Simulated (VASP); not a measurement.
# RbEuCl3 (Pm-3m) in VASP: settings compared

The runs below take RbEuCl3 through single point, with LDA, PBEsol, BLYP.

All numbers are computed with VASP 6.6.1; they aren't measurements. Logs are shortened: lines on timing, memory, paths and dates and some standing lists are left out, and cuts for length are marked.

## 1. The cell of the first run

It takes space group Pm-3m (No. 221, cubic). Conventional cell: a = 5.656 Å, b = 5.656 Å, c = 5.656 Å, α = 90.00°, β = 90.00°, γ = 90.00°. Within 5.2 Å of Rb (site symmetry m-3m) lie 12 Cl at 4.00 Å and 8 Eu at 4.90 Å. Eu (site symmetry m-3m) has 6 Cl at 2.83 Å within 3.7 Å. Within 3.7 Å of Cl (site symmetry 4/mmm) lie 2 Eu at 2.83 Å.

## 2. Single point, LDA, collinear spin, ferromagnetic start

File INCAR:

```
SYSTEM = RbEuCl3
ALGO = Normal ; EDIFF = 1E-6
ENCUT = 600 ; GGA = CA
GGA_COMPAT = .False. ; ISIF = 2
ISMEAR = -1 ; ISPIN = 2
LASPH = .True. ; LCHARG = .True.
LELF = .True. ; LMAXMIX = 6
LORBIT = 11 ; LREAL = .False.
LVHAR = .True. ; LWAVE = .False.
MAGMOM = 0 7 0 0 0 ; NBANDS = 36
NELM = 200 ; PREC = Accurate
SIGMA = 0.1
```

File KPOINTS:

```
k-points
0
Gamma
  4 4 4
  0 0 0
```

File POSCAR:

```
RbEuCl3
1.0
    5.6558250000      0.0000000000      0.0000000000
    0.0000000000      5.6558250000      0.0000000000
    0.0000000000      0.0000000000      5.6558250000
Rb Eu Cl
1 1 3
Direct
    0.5000000000      0.5000000000      0.5000000000
    0.0000000000      0.0000000000      0.0000000000
    0.5000000000      0.0000000000      0.0000000000
    0.0000000000      0.0000000000      0.5000000000
    0.0000000000      0.5000000000      0.0000000000
```

Potentials or basis: VASP PAW PBE potentials, release 64 (Rb_sv, Eu, Cl).

Started as:

```sh
$ cat potpaw_PBE.64/Rb_sv/POTCAR potpaw_PBE.64/Eu/POTCAR potpaw_PBE.64/Cl/POTCAR > POTCAR
$ mpirun -np 1 vasp_std > vasp.out
```

OUTCAR:

```text
SYSTEM = RbEuCl3
   EDIFF = 1E-6
   ENCUT = 600
   GGA = CA
   ISIF = 2
   ISMEAR = -1
   ISPIN = 2
   LASPH = .True.
   LORBIT = 11
   LREAL = .False.
   NELM = 200
   PREC = Accurate

 ion  position               nearest neighbor table
   1  0.500  0.500  0.500-   3 4.00   4 4.00   5 4.00   3 4.00   5 4.00   3 4.00   4 4.00   3 4.00
                             4 4.00   5 4.00   5 4.00   4 4.00
   2  0.000  0.000  0.000-   3 2.83   4 2.83   5 2.83   4 2.83   5 2.83   3 2.83
   3  0.500  0.000  0.000-   2 2.83   2 2.83   1 4.00   1 4.00   1 4.00   1 4.00
   4  0.000  0.000  0.500-   2 2.83   2 2.83   1 4.00   1 4.00   1 4.00   1 4.00
   5  0.000  0.500  0.000-   2 2.83   2 2.83   1 4.00   1 4.00   1 4.00   1 4.00

  LATTYP: Found a simple cubic cell.
 ALAT       =     5.6558250000

  Lattice vectors:

 A1 = (   5.6558250000,   0.0000000000,   0.0000000000)
 A2 = (   0.0000000000,   5.6558250000,   0.0000000000)
 A3 = (   0.0000000000,   0.0000000000,   5.6558250000)

Analysis of symmetry for initial positions (statically):
=====================================================================
 Subroutine PRICEL returns:
 Original cell was already a primitive cell.

 Routine SETGRP: Setting up the symmetry group for a
 simple cubic supercell.

 Subroutine GETGRP returns: Found 48 space group operations
 (whereof 48 operations were pure point group operations)
 out of a pool of 48 trial point group operations.

The static configuration has the point symmetry O_h .

Analysis of symmetry for dynamics (positions and initial velocities):
=====================================================================
 Subroutine PRICEL returns:
 Original cell was already a primitive cell.

 Routine SETGRP: Setting up the symmetry group for a
 simple cubic supercell.

 Subroutine GETGRP returns: Found 48 space group operations
 (whereof 48 operations were pure point group operations)
 out of a pool of 48 trial point group operations.

The dynamic configuration has the point symmetry O_h .

Analysis of structural, dynamic, and magnetic symmetry:
=====================================================================
 Subroutine PRICEL returns:
 Original cell was already a primitive cell.

 Routine SETGRP: Setting up the symmetry group for a
 simple cubic supercell.

 Subroutine GETGRP returns: Found 48 space group operations
 (whereof 48 operations were pure point group operations)
 out of a pool of 48 trial point group operations.

The overall configuration has the point symmetry O_h .

 Subroutine INISYM returns: Found 48 space group operations
 (whereof 48 operations are pure point group operations),
 and found     1 'primitive' translations

----------------------------------------------------------------------------------------

                                     Primitive cell

  volume of cell :     180.9205

  direct lattice vectors                    reciprocal lattice vectors
     5.655825000  0.000000000  0.000000000     0.176808865  0.000000000  0.000000000
     0.000000000  5.655825000  0.000000000     0.000000000  0.176808865  0.000000000
     0.000000000  0.000000000  5.655825000     0.000000000  0.000000000  0.176808865

  length of vectors
     5.655825000  5.655825000  5.655825000     0.176808865  0.176808865  0.176808865

  position of ions in fractional coordinates (direct lattice)
     0.500000000  0.500000000  0.500000000
     0.000000000  0.000000000  0.000000000
     0.500000000  0.000000000  0.000000000
     0.000000000  0.000000000  0.500000000
     0.000000000  0.500000000  0.000000000

  ion indices of the primitive-cell ions
   primitive index   ion index
                 1           1
                 2           2
                 3           3
                 4           4
                 5           5

----------------------------------------------------------------------------------------

 KPOINTS: k-points

Automatic generation of k-mesh.
 Grid dimensions read from file:
[... 26 lines left out ...]
  0.500000  0.250000  0.000000     12.000000
  0.500000  0.500000  0.000000      3.000000
  0.250000  0.250000  0.250000      8.000000
  0.500000  0.250000  0.250000     12.000000
  0.500000  0.500000  0.250000      6.000000
  0.500000  0.500000  0.500000      1.000000
   k-points           NKPTS =     10   k-points in BZ     NKDIM =     10   number of bands    NBANDS=     36
   number of dos      NEDOS =    301   number of ions     NIONS =      5
   total plane-waves  NPLWV = 110592
   dimension x,y,z NGX =    48 NGY =   48 NGZ =   48
   dimension x,y,z NGXF=    96 NGYF=   96 NGZF=   96
   ions per type =               1   1   3
   NGX,Y,Z   is equivalent  to a cutoff of  14.11, 14.11, 14.11 a.u.
   NGXF,Y,Z  is equivalent  to a cutoff of  28.22, 28.22, 28.22 a.u.
 SYSTEM =  RbEuCl3
   PREC   = accura    normal or accurate (medium, high low for compatibility)
   ISTART =      0    job   : 0-new  1-cont  2-samecut
   ICHARG =      2    charge: 1-file 2-atom 10-const
   ISPIN  =      2    spin polarized calculation?
   LNONCOLLINEAR =      F non collinear calculations
   LSORBIT =      F    spin-orbit coupling
   LASPH  =      T    aspherical Exc in radial PAW
   ENCUT  =  600.0 eV  44.10 Ry    6.64 a.u.  11.30 11.30 11.30*2*pi/ulx,y,z
   NELM   =    200;   NELMIN=  2; NELMDL= -5     # of ELM steps
   EDIFF  = 0.1E-05   stopping-criterion for ELM
   LREAL  =      F    real-space projection
   EDIFFG = 0.1E-04   stopping-criterion for IOM
   NSW    =      0    number of steps for IOM
   IBRION =     -1    ionic relax: 0-MD 1-quasi-New 2-CG
   NFREE  =      0    steps in history (QN), initial steepest desc. (CG)
   ISIF   =      2    stress and relaxation
   ISYM   =      2    0-nonsym 1-usesym 2-fastsym
   POTIM  = 0.5000    time-step for ionic-motion
   TEBEG  =    0.0;   TEEND  =   0.0 temperature during run
   PSTRESS=    0.0 pullay stress
   NELECT =      47.0000    total number of electrons
   NUPDOWN=      -1.0000    fix difference up-down
   EMIN   =  10.00;   EMAX   =-10.00  energy-range for DOS
   EFERMI =   0.00;   METHOD = LEGACY
   ISMEAR =    -1;   SIGMA  =   0.10  broadening in eV -4-tet -1-fermi 0-gaus
   EFERMI_NEDOS =   21; number of points for ismear=-14 and -15
   IALGO  =     38    algorithm
   IMIX   =      4    mixing-type and parameters
     AMIX     =   0.40;   BMIX     =  1.00
     AMIX_MAG =   1.60;   BMIX_MAG =  1.00
  volume/ion in A,a.u.               =      36.18       244.18
  Fermi-wavevector in a.u.,A,eV,Ry     =   1.044587  1.973984 14.846174  1.091163
  Thomas-Fermi vector in A             =   2.179347
   LORBIT       =     11    0 simple, 1 ext, 2 COOP (PROOUT), +10 PAW based schemes
   GGA     = CA    functional components
   LHFCALC =     F    Hartree Fock is set to
   AEXX    =    0.0000 exact exchange contribution
   IVDW    =     0    specifies the selected vdW correction
   LEPSILON=     F    determine dielectric tensor
   LRPA    =     F    only Hartree local field effects (RPA)
 spin polarized calculation
  energy-cutoff  :      600.00
  volume of cell :      180.92
 maximum number of plane-waves:      6088
 NGX is ok and might be reduce to    48
   NGX = 23   NGY = 23   NGZ = 23

 number of electron      46.9999999 magnetization       6.9623472

 Free energy of the ion-electron system (eV)
  ---------------------------------------------------
  ext. energy  EPLUGINS =         0.00000000
  ---------------------------------------------------
  free energy    TOTEN  =       -30.02940815 eV

  energy without entropy =      -29.99949565  energy(sigma->0) =      -30.01445190

 E-fermi :   2.6601     XC(G=0):  -7.9351

 val. band max:        2.3811753857   @ k =   0.0000   0.0000   0.0000
 cond. band min:       2.9144741780   @ k =   0.2500   0.0000   0.0000
 fundamental gap:      0.5332987924
 Fermi energy:         2.6601222048

 spin component 1

 k-point     1 :       0.0000    0.0000    0.0000
  band No.  band energies     occupation
      1     -39.1378      1.00000
      2     -26.5786      1.00000
      3     -18.2407      1.00000
      4     -18.2407      1.00000
      5     -18.2407      1.00000
      6     -14.4407      1.00000
[... 369 lines left out ...]
     34       5.5472      0.00000
     35       7.4799      0.00000
 Fermi energy:         2.6601222048

 spin component 2

 k-point     1 :       0.0000    0.0000    0.0000
  band No.  band energies     occupation
      1     -36.3199      1.00000
      2     -26.5779      1.00000
      3     -16.1950      1.00000
      4     -16.1950      1.00000
      5     -16.1950      1.00000
      6     -14.4301      1.00000
[... 369 lines left out ...]
     34       6.5881      0.00000
     35       7.4121      0.00000
 [bands above 35 left out]

------------------------ aborting loop because EDIFF is reached ----------------------------------------

  FORCE on cell =-STRESS in cart. coord.  units (eV):
  Direction    XX          YY          ZZ          XY          YZ          ZX
  --------------------------------------------------------------------------------------
  -------------------------------------------------------------------------------------
  Total       -3.0504293     -3.0504293     -3.0504293     -0.0000000      0.0000000     -0.0000000
  in kB      -27.0136741    -27.0136741    -27.0136741     -0.0000000      0.0000000     -0.0000000
  external PRESSURE =     -27.0136741 kB  Pullay stress =       0.0000000 kB

 VOLUME and BASIS-vectors are now :
 -----------------------------------------------------------------------------
  energy-cutoff  :      600.00
  volume of cell :      180.92
      direct lattice vectors                 reciprocal lattice vectors
     5.655825000  0.000000000  0.000000000     0.176808865  0.000000000  0.000000000
     0.000000000  5.655825000  0.000000000     0.000000000  0.176808865  0.000000000
     0.000000000  0.000000000  5.655825000     0.000000000  0.000000000  0.176808865

 POSITION                                       TOTAL-FORCE (eV/Angst)
 -----------------------------------------------------------------------------------
      2.82791      2.82791      2.82791         0.000000      0.000000      0.000000
      0.00000      0.00000      0.00000         0.000000      0.000000      0.000000
      2.82791      0.00000      0.00000         0.000000      0.000000      0.000000
      0.00000      0.00000      2.82791         0.000000      0.000000      0.000000
      0.00000      2.82791      0.00000         0.000000      0.000000      0.000000
 -----------------------------------------------------------------------------------
    total drift:                                0.000000     -0.000000      0.000000

  FREE ENERGIE OF THE ION-ELECTRON SYSTEM (eV)
  ---------------------------------------------------
  free  energy   TOTEN  =       -30.0294081526 eV

  energy  without entropy=      -29.9994956499  energy(sigma->0) =      -30.01445190

 total charge

# of ion       s       p       d       f       tot
--------------------------------------------------
    1        1.928   5.358   0.006   0.000   7.292
    2        2.019   5.717   0.245   6.767  14.747
    3        1.575   3.499   0.000   0.000   5.074
    4        1.575   3.499   0.000   0.000   5.074
    5        1.575   3.499   0.000   0.000   5.074
--------------------------------------------------
tot          8.673  21.570   0.251   6.767  37.262

 magnetization (x)

# of ion       s       p       d       f       tot
--------------------------------------------------
    1        0.000   0.000   0.000   0.000   0.001
    2       -0.010  -0.090   0.034   6.726   6.661
    3       -0.001  -0.013   0.000   0.000  -0.014
    4       -0.001  -0.013   0.000   0.000  -0.014
    5       -0.001  -0.013   0.000   0.000  -0.014
--------------------------------------------------
tot         -0.013  -0.129   0.035   6.726   6.619
```

Run time: 4.4 min. Hardware: 1 thread of Intel Xeon Platinum 8488C (Sapphire Rapids), shared host; peak memory 0.36 GiB.

Results:

```yaml
Free_energy: -30.0294 eV
Pressure: -2.7 GPa
Band_gap_on_the_k_mesh: 0.06 eV
Net_moment: 6.96 μB per cell
Site_moments: Rb +0.00; Eu +6.66; Cl -0.01 μB
Valence_electrons_inside_the_program's_atomic_spheres: Rb 7.29; Eu 14.75; Cl 5.07
```

Levels at points of the mesh, in eV from the valence-band top:
Spin up:
```
           k point  band 25  band 26  band 27  band 28  band 29  band 30
(0.00, 0.00, 0.00)     0.00     0.00     0.00     0.06     0.98     0.98
(0.50, 0.00, 0.00)    -0.09    -0.03    -0.03     1.15     1.78     1.86
(0.50, 0.50, 0.00)    -0.10    -0.10    -0.10     2.20     2.20     2.53
(0.50, 0.50, 0.50)    -0.18    -0.18    -0.18     1.98     2.76     2.76
```
Spin down:
| k point | band 17 | band 18 | band 19 | band 20 | band 21 | band 22 | band 23 | band 24 |
| --- | --- | --- | --- | --- | --- | --- | --- | --- |
| (0.00, 0.00, 0.00) | -4.64 | -4.45 | -4.45 | -4.45 | 0.12 | 1.45 | 1.45 | 1.45 |
| (0.50, 0.00, 0.00) | -4.90 | -4.75 | -4.52 | -4.52 | 1.69 | 1.78 | 2.05 | 2.72 |
| (0.50, 0.50, 0.00) | -4.84 | -4.84 | -4.82 | -4.22 | 2.62 | 2.76 | 2.76 | 3.01 |
| (0.50, 0.50, 0.50) | -5.53 | -4.21 | -4.21 | -4.21 | 1.87 | 2.65 | 2.65 | 2.65 |

Caveat: the smearing spreads over this small gap; semilocal functionals underestimate gaps, and a narrow one can read as zero; the PAW data sets were made with another functional, which shifts forces and pressure a little; spin-orbit coupling is left out, which moves the levels of the heavy elements; a cell with one magnetic atom can't hold antiferromagnetic order, which such compounds often take; semilocal functionals describe open f shells poorly, which spoils levels, moments and volumes. The state reached can hang on the start; a lower one may exist.

## 3. Single point, PBEsol, collinear spin, ferromagnetic start

File INCAR:

```
SYSTEM = RbEuCl3
ALGO = Normal ; EDIFF = 1E-6
ENCUT = 600 ; GGA = PS
GGA_COMPAT = .FALSE. ; ISIF = 2
ISMEAR = -1 ; ISPIN = 2
LASPH = .TRUE. ; LCHARG = .FALSE.
LMAXMIX = 6 ; LORBIT = 11
LREAL = .FALSE. ; LWAVE = .FALSE.
MAGMOM = 0 7 0 0 0 ; NBANDS = 36
NELM = 200 ; PREC = Accurate
SIGMA = 0.1
```

File KPOINTS:

```
k-points
0
G
  4 4 4
  0 0 0
```

POSCAR is that of step 2.

Potentials or basis: VASP PAW PBE potentials, release 64 (Rb_sv, Eu, Cl).

Started as:

```sh
$ cat potpaw_PBE.64/Rb_sv/POTCAR potpaw_PBE.64/Eu/POTCAR potpaw_PBE.64/Cl/POTCAR > POTCAR
$ mpirun -np 1 vasp_std > vasp.out
```

Wall time 4.4 min (1 thread of Intel Xeon Platinum 8488C (Sapphire Rapids), shared host); peak memory 0.48 GiB.

The run converged. Its results:

* Free energy: -29.4702 eV
* Pressure: -1.4 GPa
* Band gap on the k mesh: 0.20 eV
* Net moment: 6.97 μB per cell
* Site moments: Rb +0.00; Eu +6.66; Cl -0.02 μB
* Valence electrons inside the program's atomic spheres: Rb 7.29; Eu 14.79; Cl 5.11

Levels at points of the mesh, in eV from the valence-band top:
Spin up:
| k point | band 25 | band 26 | band 27 | band 28 | band 29 | band 30 |
| --- | --- | --- | --- | --- | --- | --- |
| (0.00, 0.00, 0.00) | 0.00 | 0.00 | 0.00 | 0.20 | 1.00 | 1.00 |
| (0.50, 0.00, 0.00) | -0.09 | -0.03 | -0.03 | 1.16 | 1.93 | 1.93 |
| (0.50, 0.50, 0.00) | -0.10 | -0.10 | -0.10 | 2.21 | 2.21 | 2.61 |
| (0.50, 0.50, 0.50) | -0.18 | -0.18 | -0.17 | 2.13 | 2.83 | 2.83 |
Spin down:
| k point | band 18 | band 19 | band 20 | band 21 | band 22 | band 23 |
| --- | --- | --- | --- | --- | --- | --- |
| (0.00, 0.00, 0.00) | -4.56 | -4.56 | -4.56 | 0.28 | 1.56 | 1.56 |
| (0.50, 0.00, 0.00) | -4.85 | -4.63 | -4.63 | 1.80 | 1.93 | 2.18 |
| (0.50, 0.50, 0.00) | -4.94 | -4.92 | -4.34 | 2.76 | 2.86 | 2.86 |
| (0.50, 0.50, 0.50) | -4.33 | -4.33 | -4.33 | 2.04 | 2.76 | 2.76 |

Caveat: the smearing spreads over this small gap; semilocal functionals underestimate gaps, and a narrow one can read as zero; the PAW data sets were made with another functional, which shifts forces and pressure a little; spin-orbit coupling is left out, which moves the levels of the heavy elements; a cell with one magnetic atom can't hold antiferromagnetic order, which such compounds often take; semilocal functionals describe open f shells poorly, which spoils levels, moments and volumes.

## 4. Single point, BLYP, collinear spin, ferromagnetic start

File INCAR:

```
SYSTEM = RbEuCl3
PREC = Accurate
ENCUT = 600
EDIFF = 1E-6
ISMEAR = -1
SIGMA = 0.1
LREAL = .False.
LASPH = .True.
NELM = 200
ALGO = Normal
ISIF = 2
LWAVE = .False.
LCHARG = .True.
ISPIN = 2
MAGMOM = 0 7 0 0 0
LORBIT = 11
LMAXMIX = 6
GGA = B5
ALDAX = 1.0
AGGAX = 1.0
AGGAC = 1.0
ALDAC = 0.0
LELF = .True.
LVHAR = .True.
NBANDS = 36
GGA_COMPAT = .False.
```

File KPOINTS:

```
regular mesh
0
Gamma
  4 4 4
  0 0 0
```

POSCAR is that of step 3.

Started as:

```sh
$ cat potpaw_PBE.64/Rb_sv/POTCAR potpaw_PBE.64/Eu/POTCAR potpaw_PBE.64/Cl/POTCAR > POTCAR
$ mpirun -np 1 vasp_std > vasp.out
```

Wall time 5 min (1 thread of Intel Xeon Platinum 8488C (Sapphire Rapids), shared host); peak memory 0.48 GiB.

It converged, with:

```
Free energy                                           : -27.3581 eV
Pressure                                              : 1.0 GPa
Band gap on the k mesh                                : 0.27 eV
Net moment                                            : 6.97 μB per cell
Site moments                                          : Rb +0.00; Eu +6.66; Cl -0.01 μB
Valence electrons inside the program's atomic spheres : Rb 7.33; Eu 14.81; Cl 5.17
```

Levels at points of the mesh, in eV from the valence-band top:
Spin up:
```tsv
k point	band 24	band 25	band 26	band 27	band 28	band 29	band 30	band 31
(0.00, 0.00, 0.00)	-0.09	0.00	0.00	0.00	0.27	1.12	1.12	1.12
(0.50, 0.00, 0.00)	-0.11	-0.09	-0.03	-0.03	1.29	1.92	2.10	2.26
(0.50, 0.50, 0.00)	-0.15	-0.10	-0.10	-0.09	2.29	2.29	2.63	2.74
(0.50, 0.50, 0.50)	-0.17	-0.17	-0.17	-0.17	2.09	2.88	2.88	2.88
```
Spin down:
```
           k point  band 17  band 18  band 19  band 20  band 21  band 22  band 23  band 24
(0.00, 0.00, 0.00)    -4.80    -4.61    -4.61    -4.61     0.31     1.60     1.60     1.60
(0.50, 0.00, 0.00)    -5.04    -4.90    -4.68    -4.68     1.84     1.91     2.28     2.84
(0.50, 0.50, 0.00)    -4.98    -4.98    -4.96    -4.40     2.71     2.87     2.87     3.13
(0.50, 0.50, 0.50)    -5.64    -4.39    -4.39    -4.39     1.98     2.76     2.76     2.76
```

Caveat: the smearing spreads over this small gap; semilocal functionals underestimate gaps, and a narrow one can read as zero; the PAW data sets were made with another functional, which shifts forces and pressure a little; spin-orbit coupling is left out, which moves the levels of the heavy elements; a cell with one magnetic atom can't hold antiferromagnetic order, which such compounds often take; semilocal functionals describe open f shells poorly, which spoils levels, moments and volumes. The state reached can hang on the start; a lower one may exist.

## 5. Summary

| level | gap on the mesh (eV) | pressure (GPa) | moment (μB) |
| --- | --- | --- | --- |
| LDA | 0.06 | -2.7 | 6.96 |
| PBEsol | 0.20 | -1.4 | 6.97 |
| BLYP | 0.27 | 1.0 | 6.97 |

Alike in all rows: task single point; potentials or basis VASP PAW PBE potentials, release 64 (Rb_sv, Eu, Cl); spin collinear, ferromagnetic start; cell as given; k mesh 4 × 4 × 4; cutoff (eV) 600; smearing fermi-dirac 0.1 eV.

On the cell as given the gap runs from 0.06 eV (LDA) to 0.27 eV (BLYP). The pressure there spans -2.7 GPa (LDA) to 1.0 GPa (BLYP); a positive pressure means that this level wants a larger cell, a negative one a smaller.

Caveats: the smearing spreads over this small gap; semilocal functionals underestimate gaps, and a narrow one can read as zero; the PAW data sets were made with another functional, which shifts forces and pressure a little; spin-orbit coupling is left out, which moves the levels of the heavy elements; a cell with one magnetic atom can't hold antiferromagnetic order, which such compounds often take; semilocal functionals describe open f shells poorly, which spoils levels, moments and volumes.

Absolute energies hang on the potentials; compare differences alone.

The gap in the log of VASP goes by the Fermi energy; the results here count the filled bands.